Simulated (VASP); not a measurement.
# ScPt (Pm-3m) in VASP: a series of runs, part 2 of 3

VASP 6.6.1.

## (3) Single point, r2SCAN+D3(BJ)

This run uses another cell than the first one, of 16.08 Å³/atom.

File POSCAR:

```
ScPt
1.0
    3.1803654617      0.0000000000      0.0000000000
    0.0000000000      3.1803654617      0.0000000000
    0.0000000000      0.0000000000      3.1803654617
Sc Pt
1 1
Direct
    0.5000000000      0.5000000000      0.5000000000
    0.0000000000      0.0000000000      0.0000000000
```

File INCAR.step1:

```
PREC     = Accurate       # precision mode
ENCUT    = 520            # plane-wave cutoff, eV
ISMEAR   = 1              # smearing method
SIGMA    = 0.1            # smearing width, eV
LREAL    = False          # projectors in reciprocal space
LASPH    = True           # aspherical terms in the spheres
NELM     = 100            # most SCF steps
NBANDS   = 18             # bands
GGA      = PE             # functional
ALGO     = Normal         # electronic algorithm
EDIFF    = 1E-4           # SCF threshold, eV
LWAVE    = True           # write WAVECAR
LCHARG   = False          # write CHGCAR
```

File INCAR.step2:

```
PREC     = Accurate       # precision mode
ENCUT    = 520            # plane-wave cutoff, eV
EDIFF    = 1E-6           # SCF threshold, eV
ISMEAR   = 1              # smearing method
SIGMA    = 0.1            # smearing width, eV
LREAL    = False          # projectors in reciprocal space
LASPH    = True           # aspherical terms in the spheres
NELM     = 100            # most SCF steps
ALGO     = Normal         # electronic algorithm
ISIF     = 2              # what is computed and relaxed
LWAVE    = False          # write WAVECAR
LCHARG   = False          # write CHGCAR
METAGGA  = R2SCAN         # meta-GGA
LMIXTAU  = True         
IVDW     = 12             # dispersion correction
VDW_S6   = 1.0          
VDW_S8   = 0.78981345   
VDW_A1   = 0.49484001   
VDW_A2   = 5.73083694   
NBANDS   = 18             # bands
ISTART   = 1
```

File KPOINTS:

```
regular mesh
0
Gamma
  9 9 9
```

Potentials or basis: VASP PAW PBE potentials, release 64 (Sc_sv, Pt).

Run with:

```bash
$ cat potpaw_PBE.64/Sc_sv/POTCAR potpaw_PBE.64/Pt/POTCAR > POTCAR
$ cp INCAR.step1 INCAR
$ mpirun -np 1 vasp_std > vasp.out
$ cp INCAR.step2 INCAR
$ mpirun -np 1 vasp_std > vasp.out
```

OUTCAR:

```text
PREC = Accurate
   ENCUT = 520
   EDIFF = 1E-6
   ISMEAR = 1
   LREAL = False
   LASPH = True
   NELM = 100
   ISIF = 2
   METAGGA = R2SCAN
   IVDW = 12
   ISTART = 1
 IVDW          = 12

 ion  position               nearest neighbor table
   1  0.500  0.500  0.500-   2 2.75   2 2.75   2 2.75   2 2.75   2 2.75   2 2.75   2 2.75   2 2.75

   2  0.000  0.000  0.000-   1 2.75   1 2.75   1 2.75   1 2.75   1 2.75   1 2.75   1 2.75   1 2.75

  LATTYP: Found a simple cubic cell.
 ALAT       =     3.1803654617

  Lattice vectors:

 A1 = (   3.1803654617,   0.0000000000,   0.0000000000)
 A2 = (   0.0000000000,   3.1803654617,   0.0000000000)
 A3 = (   0.0000000000,   0.0000000000,   3.1803654617)

Analysis of symmetry for initial positions (statically):
=====================================================================
 Subroutine PRICEL returns:
 Original cell was already a primitive cell.

 Routine SETGRP: Setting up the symmetry group for a
 simple cubic supercell.

 Subroutine GETGRP returns: Found 48 space group operations
 (whereof 48 operations were pure point group operations)
 out of a pool of 48 trial point group operations.

The static configuration has the point symmetry O_h .

Analysis of symmetry for dynamics (positions and initial velocities):
=====================================================================
 Subroutine PRICEL returns:
 Original cell was already a primitive cell.

 Routine SETGRP: Setting up the symmetry group for a
 simple cubic supercell.

 Subroutine GETGRP returns: Found 48 space group operations
 (whereof 48 operations were pure point group operations)
 out of a pool of 48 trial point group operations.

The dynamic configuration has the point symmetry O_h .

 Subroutine INISYM returns: Found 48 space group operations
[... 112 lines left out ...]
   ISMEAR =     1;   SIGMA  =   0.10  broadening in eV -4-tet -1-fermi 0-gaus
   EFERMI_NEDOS =   21; number of points for ismear=-14 and -15
   IALGO  =     38    algorithm
   IMIX   =      4    mixing-type and parameters
     AMIX     =   0.40;   BMIX     =  1.00
     AMIX_MAG =   1.60;   BMIX_MAG =  1.00
  volume/ion in A,a.u.               =      16.08       108.54
  Fermi-wavevector in a.u.,A,eV,Ry     =   1.420161  2.683715 27.441007  2.016857
  Thomas-Fermi vector in A             =   2.541105
   LORBIT       =      0    0 simple, 1 ext, 2 COOP (PROOUT), +10 PAW based schemes
   METAGGA = R2SCAN    functional components
   LHFCALC =     F    Hartree Fock is set to
   AEXX    =    0.0000 exact exchange contribution
   IVDW    =    12    specifies the selected vdW correction
   LEPSILON=     F    determine dielectric tensor
   LRPA    =     F    only Hartree local field effects (RPA)
 non-spin polarized calculation
 Methfessel and Paxton  Order N= 1 SIGMA  =   0.10
  energy-cutoff  :      520.00
  volume of cell :       32.17
 maximum number of plane-waves:       883
 NGX is ok and might be reduce to    24
   NGX = 11   NGY = 11   NGZ = 11

 number of electron      21.0000008 magnetization

 Free energy of the ion-electron system (eV)
  ---------------------------------------------------
  ext. energy  EPLUGINS =         0.00000000
  ---------------------------------------------------
  free energy    TOTEN  =       -65.31419702 eV

  energy without entropy =      -65.31317400  energy(sigma->0) =      -65.31385601

 E-fermi :   8.9401     XC(G=0): -13.4026

 val. band max:        8.8958621835   @ k =   0.4444   0.3333   0.1111
 cond. band min:       8.9450943713   @ k =   0.4444   0.3333   0.0000
 fundamental gap:      0.0492321878
 Fermi energy:         8.9401067180

 k-point     1 :       0.0000    0.0000    0.0000
  band No.  band energies     occupation
      1     -42.7239      2.00000
      2     -20.2821      2.00000
      3     -20.2821      2.00000
      4     -20.2821      2.00000
      5       0.0481      2.00000
      6       2.9608      2.00000
[... 481 lines left out ...]
      5       3.0456      2.00000
      6       3.4716      2.00000
[... 10 lines left out ...]
     17      17.5334      0.00000
     18      20.8283      0.00000

 [... further k-points ...]

------------------------ aborting loop because EDIFF is reached ----------------------------------------

 Edisp (eV)   -0.62379

 E8    (eV) :    -0.2360

  FORCE on cell =-STRESS in cart. coord.  units (eV):
  Direction    XX          YY          ZZ          XY          YZ          ZX
  --------------------------------------------------------------------------------------
  -------------------------------------------------------------------------------------
  Total       3.22294     3.22294     3.22294    -0.00000     0.00000     0.00000
  in kB     160.52070   160.52070   160.52070    -0.00000     0.00000     0.00000
  external pressure =      160.52 kB  Pullay stress =        0.00 kB

 VOLUME and BASIS-vectors are now :
 -----------------------------------------------------------------------------
  energy-cutoff  :      520.00
  volume of cell :       32.17
      direct lattice vectors                 reciprocal lattice vectors
     3.180365462  0.000000000  0.000000000     0.314429273  0.000000000  0.000000000
     0.000000000  3.180365462  0.000000000     0.000000000  0.314429273  0.000000000
     0.000000000  0.000000000  3.180365462     0.000000000  0.000000000  0.314429273

 POSITION                                       TOTAL-FORCE (eV/Angst)
 -----------------------------------------------------------------------------------
      1.59018      1.59018      1.59018         0.000000      0.000000      0.000000
      0.00000      0.00000      0.00000         0.000000      0.000000      0.000000
 -----------------------------------------------------------------------------------
    total drift:                                0.000000      0.000000     -0.000000

  FREE ENERGIE OF THE ION-ELECTRON SYSTEM (eV)
  ---------------------------------------------------
  free  energy   TOTEN  =       -65.9379899302 eV

  energy  without entropy=      -65.9369669091  energy(sigma->0) =      -65.93764892
```

OUTCAR.step1:

```text
PREC = Accurate
   ENCUT = 520
   ISMEAR = 1
   LREAL = False
   LASPH = True
[... 727 lines left out ...]
      1.59018      1.59018      1.59018         0.000000      0.000000      0.000000
      0.00000      0.00000      0.00000         0.000000      0.000000      0.000000
 -----------------------------------------------------------------------------------
    total drift:                                0.000000      0.000000     -0.000000

  FREE ENERGIE OF THE ION-ELECTRON SYSTEM (eV)
  ---------------------------------------------------
  free  energy   TOTEN  =       -14.5445151615 eV

  energy  without entropy=      -14.5435638965  energy(sigma->0) =      -14.54419807
```

OSZICAR.step1:

```text
N       E                     dE             d eps       ncg     rms          rms(c)
DAV:   1     0.190833134182E+03    0.19083E+03   -0.10550E+04  1316   0.123E+03
DAV:   2    -0.785717981899E+01   -0.19869E+03   -0.19176E+03  1272   0.369E+02
DAV:   3    -0.155326486487E+02   -0.76755E+01   -0.74030E+01  1586   0.820E+01
DAV:   4    -0.156900985889E+02   -0.15745E+00   -0.15702E+00  1710   0.113E+01
DAV:   5    -0.156933979324E+02   -0.32993E-02   -0.32992E-02  1696   0.138E+00    0.115E+01
DAV:   6    -0.147368612917E+02    0.95654E+00   -0.13961E+00  1740   0.171E+01    0.493E+00
DAV:   7    -0.145630257143E+02    0.17384E+00   -0.59933E-01  1730   0.672E+00    0.111E+00
DAV:   8    -0.145485265207E+02    0.14499E-01   -0.49799E-02  1888   0.220E+00    0.583E-01
DAV:   9    -0.145449632541E+02    0.35633E-02   -0.14904E-02  1594   0.185E+00    0.215E-01
DAV:  10    -0.145445714842E+02    0.39177E-03   -0.31572E-03  1656   0.786E-01    0.583E-02
DAV:  11    -0.145445151615E+02    0.56323E-04   -0.24298E-04  1336   0.218E-01
   1 F= -.14544515E+02 E0= -.14544198E+02  d E =-.951265E-03
```

Run time: 61 s. Hardware: 1 thread of Intel Xeon 8259CL, shared host; peak memory 0.17 GiB.

What came out:

```yaml
Free_energy: -65.9380 eV
Pressure: 16.1 GPa
Band_gap_on_the_k_mesh: zero (an odd number of electrons rules out a gap without spin polarisation)
Dispersion_energy_per_atom: -0.312 eV
```

Levels at points of the mesh, in eV from the Fermi level:
| k point | band 6 | band 7 | band 8 | band 9 | band 10 | band 11 | band 12 | band 13 | band 14 | band 15 |
| --- | --- | --- | --- | --- | --- | --- | --- | --- | --- | --- |
| (0.00, 0.00, 0.00) | -5.98 | -5.98 | -3.12 | -3.12 | -3.12 | 1.96 | 1.96 | 4.15 | 4.15 | 4.15 |

Caveat: the cell stands under pressure; the PAW data sets were made with another functional, which shifts forces and pressure a little; spin-orbit coupling is left out, which moves the levels of the heavy elements.

## (4) Single point, r2SCAN+D3(BJ)

This run uses another cell than the first one, of 16.78 Å³/atom.

File POSCAR:

```
ScPt
1.0
    3.2258053932      0.0000000000      0.0000000000
    0.0000000000      3.2258053932      0.0000000000
    0.0000000000      0.0000000000      3.2258053932
Sc Pt
1 1
Direct
    0.5000000000      0.5000000000      0.5000000000
    0.0000000000      0.0000000000      0.0000000000
```

File INCAR.step1:

```
PREC = Accurate
ENCUT = 520
ISMEAR = 1
SIGMA = 0.1
LREAL = F
LASPH = T
NELM = 100
NBANDS = 18
GGA = PE
ALGO = Normal
EDIFF = 1E-4
LWAVE = T
LCHARG = F
```

File INCAR.step2:

```
PREC = Accurate
ENCUT = 520
EDIFF = 1E-6
ISMEAR = 1
SIGMA = 0.1
LREAL = F
LASPH = T
NELM = 100
ALGO = Normal
ISIF = 2
LWAVE = F
LCHARG = F
METAGGA = R2SCAN
LMIXTAU = T
IVDW = 12
VDW_S6 = 1.0
VDW_S8 = 0.78981345
VDW_A1 = 0.49484001
VDW_A2 = 5.73083694
NBANDS = 18
ISTART = 1
```

File KPOINTS:

```
Automatic mesh
0
Gamma
  9 9 9
```

Run with:

```bash
$ cat potpaw_PBE.64/Sc_sv/POTCAR potpaw_PBE.64/Pt/POTCAR > POTCAR
$ cp INCAR.step1 INCAR
$ mpirun -np 1 vasp_std > vasp.out
$ cp INCAR.step2 INCAR
$ mpirun -np 1 vasp_std > vasp.out
```

It took 63 s on 1 thread of Intel Xeon 8259CL, shared host; peak memory 0.17 GiB.

Results (log left out):

- Free energy: -66.0388 eV
- Pressure: 7.2 GPa
- Band gap on the k mesh: zero (an odd number of electrons rules out a gap without spin polarisation)
- Dispersion energy per atom: -0.299 eV

Levels at points of the mesh, in eV from the Fermi level:
| k point | band 6 | band 7 | band 8 | band 9 | band 10 | band 11 | band 12 | band 13 | band 14 | band 15 |
| --- | --- | --- | --- | --- | --- | --- | --- | --- | --- | --- |
| (0.00, 0.00, 0.00) | -5.63 | -5.63 | -2.96 | -2.96 | -2.96 | 1.92 | 1.92 | 3.99 | 3.99 | 3.99 |

Caveat: the cell stands under pressure; the PAW data sets were made with another functional, which shifts forces and pressure a little; spin-orbit coupling is left out, which moves the levels of the heavy elements.

[end of part 2 of 3]
